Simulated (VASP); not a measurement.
# LuTlS2 (R-3m) in VASP: single point with PBEsol

Aim: the single point of LuTlS2 with PBEsol.

All numbers are computed with VASP 6.6.1; they aren't measurements. Logs are shortened: lines on timing, memory, paths and dates and some standing lists are left out, and cuts for length are marked.

**1. The cell of the first run**

It takes space group R-3m (No. 166, trigonal). Conventional cell: a = 3.872 Å, b = 3.872 Å, c = 22.187 Å, α = 90.00°, β = 90.00°, γ = 120.00°. Within 3.5 Å of Lu (site symmetry -3m) lie 6 S at 2.67 Å. Tl (site symmetry -3m) has 6 S at 3.16 Å and 6 Tl at 3.87 Å and 6 Lu at 4.32 Å within 4.4 Å. S (site symmetry 3m) has 3 Lu at 2.67 Å and 3 Tl at 3.16 Å within 3.5 Å.

**2. Single point, PBEsol**

Contents of INCAR:

```
SYSTEM = LuTlS2
PREC = Accurate
ENCUT = 520
EDIFF = 1E-7
ISMEAR = 0
SIGMA = 0.01
LREAL = .False.
LASPH = .True.
NELM = 60
ALGO = Normal
ISIF = 2
LWAVE = .False.
LCHARG = .True.
GGA = PS
LELF = .True.
LVHAR = .True.
NBANDS = 33
```

Contents of KPOINTS:

```
regular mesh
0
Gamma
  8 8 8
  0 0 0
```

Contents of POSCAR:

```
LuTlS2
1.0
    1.9362055641      1.1178688037      7.3956739453
   -1.9362055641      1.1178688037      7.3956739453
    0.0000000000     -2.2357376073      7.3956739453
Lu Tl S
1 1 2
Direct
    0.0000000000      0.0000000000      0.0000000000
    0.5000000000      0.5000000000      0.5000000000
    0.7325426798      0.7325426798      0.7325426798
    0.2674573202      0.2674573202      0.2674573202
```

Potentials or basis: VASP PAW PBE potentials, release 64 (Lu, Tl_d, S).

On the command line:

```sh
> cat potpaw_PBE.64/Lu/POTCAR potpaw_PBE.64/Tl_d/POTCAR potpaw_PBE.64/S/POTCAR > POTCAR
> mpirun -np 1 vasp_std > vasp.out
```

OUTCAR:

```text
SYSTEM = LuTlS2
   PREC = Accurate
   ENCUT = 520
   EDIFF = 1E-7
   ISMEAR = 0
   LREAL = .False.
   LASPH = .True.
   NELM = 60
   ISIF = 2
   GGA = PS

 ion  position               nearest neighbor table
   1  0.000  0.000  0.000-   3 2.67   3 2.67   4 2.67   4 2.67   3 2.67   4 2.67
   2  0.500  0.500  0.500-   4 3.16   4 3.16   3 3.16   3 3.16   4 3.16   3 3.16
   3  0.733  0.733  0.733-   1 2.67   1 2.67   1 2.67   2 3.16   2 3.16   2 3.16
   4  0.267  0.267  0.267-   1 2.67   1 2.67   1 2.67   2 3.16   2 3.16   2 3.16

  LATTYP: Found a trigonal (rhomboedric) cell.
 ALAT       =     7.7262226058
 COS(alpha) =     0.8743974404

  Lattice vectors:

 A1 = (   1.9362055641,   1.1178688037,   7.3956739453)
 A2 = (  -1.9362055641,   1.1178688037,   7.3956739453)
 A3 = (   0.0000000000,  -2.2357376073,   7.3956739453)

Analysis of symmetry for initial positions (statically):
=====================================================================
 Subroutine PRICEL returns:
 Original cell was already a primitive cell.

 Routine SETGRP: Setting up the symmetry group for a
 trigonal (rhombohedral) supercell.

 Subroutine GETGRP returns: Found 12 space group operations
 (whereof 12 operations were pure point group operations)
 out of a pool of 12 trial point group operations.

The static configuration has the point symmetry D_3d.

Analysis of symmetry for dynamics (positions and initial velocities):
=====================================================================
 Subroutine PRICEL returns:
 Original cell was already a primitive cell.

 Routine SETGRP: Setting up the symmetry group for a
 trigonal (rhombohedral) supercell.

 Subroutine GETGRP returns: Found 12 space group operations
 (whereof 12 operations were pure point group operations)
 out of a pool of 12 trial point group operations.

The dynamic configuration has the point symmetry D_3d.

 Subroutine INISYM returns: Found 12 space group operations
 (whereof 12 operations are pure point group operations),
 and found     1 'primitive' translations

----------------------------------------------------------------------------------------

                                     Primitive cell

  volume of cell :      96.0442

  direct lattice vectors                    reciprocal lattice vectors
     1.936205564  1.117868804  7.395673945     0.258237043  0.149093226  0.045071394
    -1.936205564  1.117868804  7.395673945    -0.258237043  0.149093226  0.045071394
     0.000000000 -2.235737607  7.395673945     0.000000000 -0.298186453  0.045071394

  length of vectors
     7.726222606  7.726222606  7.726222606     0.301573525  0.301573525  0.301573525

  position of ions in fractional coordinates (direct lattice)
     0.000000000  0.000000000  0.000000000
     0.500000000  0.500000000  0.500000000
     0.732542680  0.732542680  0.732542680
     0.267457320  0.267457320  0.267457320

  ion indices of the primitive-cell ions
   primitive index   ion index
                 1           1
                 2           2
                 3           3
                 4           4

----------------------------------------------------------------------------------------

 KPOINTS: regular mesh

Automatic generation of k-mesh.
 Grid dimensions read from file:
 generate k-points for:    8    8    8

 Generating k-lattice:

  Cartesian coordinates                     Fractional coordinates (reciprocal lattice)
     0.032279630  0.018636653  0.005633924     0.125000000 -0.000000000 -0.000000000
    -0.032279630  0.018636653  0.005633924    -0.000000000  0.125000000 -0.000000000
     0.000000000 -0.037273307  0.005633924     0.000000000  0.000000000  0.125000000

  Length of vectors
     0.037696691  0.037696691  0.037696691

  Shift w.r.t. Gamma in fractional coordinates (k-lattice)
     0.000000000  0.000000000  0.000000000

 Subroutine IBZKPT returns following result:
 ===========================================

 Found     65 irreducible k-points:

 Following reciprocal coordinates:
            Coordinates               Weight
  0.000000  0.000000  0.000000      1.000000
  0.125000 -0.000000 -0.000000      6.000000
  0.250000 -0.000000 -0.000000      6.000000
  0.375000 -0.000000  0.000000      6.000000
  0.500000 -0.000000 -0.000000      3.000000
  0.125000  0.125000 -0.000000      6.000000
[... 16 lines left out ...]
  0.250000  0.125000  0.125000      6.000000
  0.375000  0.125000  0.125000      6.000000
 [... further k-points ...]
   k-points           NKPTS =     65   k-points in BZ     NKDIM =     65   number of bands    NBANDS=     33
   number of dos      NEDOS =    301   number of ions     NIONS =      4
   total plane-waves  NPLWV = 216000
   dimension x,y,z NGX =    60 NGY =   60 NGZ =   60
   dimension x,y,z NGXF=   120 NGYF=  120 NGZF=  120
   ions per type =               1   1   2
   NGX,Y,Z   is equivalent  to a cutoff of  12.91, 12.91, 12.91 a.u.
   NGXF,Y,Z  is equivalent  to a cutoff of  25.82, 25.82, 25.82 a.u.
 SYSTEM =  LuTlS2
   PREC   = accura    normal or accurate (medium, high low for compatibility)
   ISTART =      0    job   : 0-new  1-cont  2-samecut
   ICHARG =      2    charge: 1-file 2-atom 10-const
   ISPIN  =      1    spin polarized calculation?
   LNONCOLLINEAR =      F non collinear calculations
   LSORBIT =      F    spin-orbit coupling
   LASPH  =      T    aspherical Exc in radial PAW
   ENCUT  =  520.0 eV  38.22 Ry    6.18 a.u.  14.37 14.37 14.37*2*pi/ulx,y,z
   NELM   =     60;   NELMIN=  2; NELMDL= -5     # of ELM steps
   EDIFF  = 0.1E-06   stopping-criterion for ELM
   LREAL  =      F    real-space projection
   EDIFFG = 0.1E-05   stopping-criterion for IOM
   NSW    =      0    number of steps for IOM
   IBRION =     -1    ionic relax: 0-MD 1-quasi-New 2-CG
   NFREE  =      0    steps in history (QN), initial steepest desc. (CG)
   ISIF   =      2    stress and relaxation
   ISYM   =      2    0-nonsym 1-usesym 2-fastsym
   POTIM  = 0.5000    time-step for ionic-motion
   TEBEG  =    0.0;   TEEND  =   0.0 temperature during run
   PSTRESS=    0.0 pullay stress
   NELECT =      50.0000    total number of electrons
   NUPDOWN=      -1.0000    fix difference up-down
   EMIN   =  10.00;   EMAX   =-10.00  energy-range for DOS
   EFERMI =   0.00;   METHOD = LEGACY
   ISMEAR =     0;   SIGMA  =   0.01  broadening in eV -4-tet -1-fermi 0-gaus
   EFERMI_NEDOS =   21; number of points for ismear=-14 and -15
   IALGO  =     38    algorithm
   IMIX   =      4    mixing-type and parameters
     AMIX     =   0.40;   BMIX     =  1.00
     AMIX_MAG =   1.60;   BMIX_MAG =  1.00
  volume/ion in A,a.u.               =      24.01       162.03
  Fermi-wavevector in a.u.,A,eV,Ry     =   1.316965  2.488704 23.597919  1.734398
  Thomas-Fermi vector in A             =   2.447040
   LORBIT       =      0    0 simple, 1 ext, 2 COOP (PROOUT), +10 PAW based schemes
   GGA     = PS    functional components
   LHFCALC =     F    Hartree Fock is set to
   AEXX    =    0.0000 exact exchange contribution
   IVDW    =     0    specifies the selected vdW correction
   LEPSILON=     F    determine dielectric tensor
   LRPA    =     F    only Hartree local field effects (RPA)
 non-spin polarized calculation
 Gauss-broadening in eV      SIGMA  =   0.01
  energy-cutoff  :      520.00
  volume of cell :       96.04
 maximum number of plane-waves:      2608
 NGX is ok and might be reduce to    60
   NGX = 29   NGY = 29   NGZ = 29

 number of electron      49.9999996 magnetization

 Free energy of the ion-electron system (eV)
  ---------------------------------------------------
  ext. energy  EPLUGINS =         0.00000000
  ---------------------------------------------------
  free energy    TOTEN  =       -22.16220581 eV

  energy without entropy =      -22.16220581  energy(sigma->0) =      -22.16220581

 E-fermi :   4.5236     XC(G=0): -10.2129

 val. band max:        4.4131937283   @ k =   0.5000   0.5000   0.5000
 cond. band min:       5.4452914116   @ k =   0.5000   0.5000  -0.0000
 fundamental gap:      1.0320976833
 Fermi energy:         4.5235537438

 k-point     1 :       0.0000    0.0000    0.0000
  band No.  band energies     occupation
      1     -51.5268      2.00000
      2     -22.2826      2.00000
      3     -22.1630      2.00000
      4     -22.1630      2.00000
      5      -8.8447      2.00000
      6      -7.7475      2.00000
[... 25 lines left out ...]
     32      10.3511      0.00000
     33      10.3732      0.00000

 k-point     2 :       0.1250   -0.0000   -0.0000
  band No.  band energies     occupation
      1     -51.5262      2.00000
      2     -22.2773      2.00000
      3     -22.1881      2.00000
      4     -22.1684      2.00000
      5      -8.7064      2.00000
      6      -7.7805      2.00000
[... 25 lines left out ...]
     32      10.4153      0.00000
     33      10.8530      0.00000

 k-point     3 :       0.2500   -0.0000   -0.0000
  band No.  band energies     occupation
      1     -51.5246      2.00000
      2     -22.2652      2.00000
      3     -22.2469      2.00000
      4     -22.1814      2.00000
      5      -8.3620      2.00000
      6      -7.8311      2.00000
[... 25 lines left out ...]
     32      10.3911      0.00000
     33      11.0427      0.00000

 k-point     4 :       0.3750   -0.0000    0.0000
  band No.  band energies     occupation
      1     -51.5231      2.00000
      2     -22.3069      2.00000
      3     -22.2509      2.00000
      4     -22.1943      2.00000
      5      -8.0173      2.00000
      6      -7.8427      2.00000
[... 673 lines left out ...]
     32      10.0447      0.00000
     33      10.6188      0.00000

 k-point    23 :       0.2500    0.1250    0.1250
  band No.  band energies     occupation
      1     -51.5262      2.00000
      2     -22.2773      2.00000
      3     -22.1881      2.00000
      4     -22.1684      2.00000
      5      -8.6835      2.00000
      6      -7.8130      2.00000
[... 25 lines left out ...]
     32      10.1774      0.00000
     33      10.4857      0.00000

 k-point    24 :       0.3750    0.1250    0.1250
  band No.  band energies     occupation
      1     -51.5246      2.00000
      2     -22.2652      2.00000
      3     -22.2469      2.00000
      4     -22.1814      2.00000
      5      -8.3571      2.00000
      6      -7.8251      2.00000
[... 25 lines left out ...]
     32      10.4041      0.00000
     33      10.6895      0.00000

 [... further k-points ...]

------------------------ aborting loop because EDIFF is reached ----------------------------------------

  FORCE on cell =-STRESS in cart. coord.  units (eV):
  Direction    XX          YY          ZZ          XY          YZ          ZX
  --------------------------------------------------------------------------------------
  -------------------------------------------------------------------------------------
  Total        0.0777725      0.0777725      0.0545501      0.0000000      0.0000000      0.0000000
  in kB        1.2973745      1.2973745      0.9099863      0.0000000      0.0000000      0.0000000
  external PRESSURE =       1.1682451 kB  Pullay stress =       0.0000000 kB

 VOLUME and BASIS-vectors are now :
 -----------------------------------------------------------------------------
  energy-cutoff  :      520.00
  volume of cell :       96.04
      direct lattice vectors                 reciprocal lattice vectors
     1.936205564  1.117868804  7.395673945     0.258237043  0.149093226  0.045071394
    -1.936205564  1.117868804  7.395673945    -0.258237043  0.149093226  0.045071394
     0.000000000 -2.235737607  7.395673945     0.000000000 -0.298186453  0.045071394

 POSITION                                       TOTAL-FORCE (eV/Angst)
 -----------------------------------------------------------------------------------
      0.00000      0.00000      0.00000        -0.000000      0.000000     -0.000000
      0.00000      0.00000     11.09351         0.000000      0.000000     -0.000000
      0.00000      0.00000     16.25294         0.000000      0.000000      0.032717
      0.00000      0.00000      5.93408         0.000000     -0.000000     -0.032717
 -----------------------------------------------------------------------------------
    total drift:                               -0.000000      0.000000      0.000000

  FREE ENERGIE OF THE ION-ELECTRON SYSTEM (eV)
  ---------------------------------------------------
  free  energy   TOTEN  =       -22.1622058069 eV

  energy  without entropy=      -22.1622058069  energy(sigma->0) =      -22.16220581
```

Wall time 22 min (1 thread of Intel Xeon 8259CL, shared host); peak memory 0.59 GiB.

What came out:

```
Free energy            : -22.1622 eV
Pressure               : 0.1 GPa
Largest force          : 0.033 eV/Å
Band gap on the k mesh : 1.03 eV (least direct gap 2.28 eV)
```

Forces on the atoms (eV/Å):
```
Lu   0.000  0.000  0.000
Tl   0.000  0.000  0.000
S    0.000  0.000  0.033
S    0.000  0.000 -0.033
```

Caveat: the PAW data sets were made with another functional, which shifts forces and pressure a little; spin-orbit coupling is left out, which moves the levels of the heavy elements. A k mesh can miss the band edges.
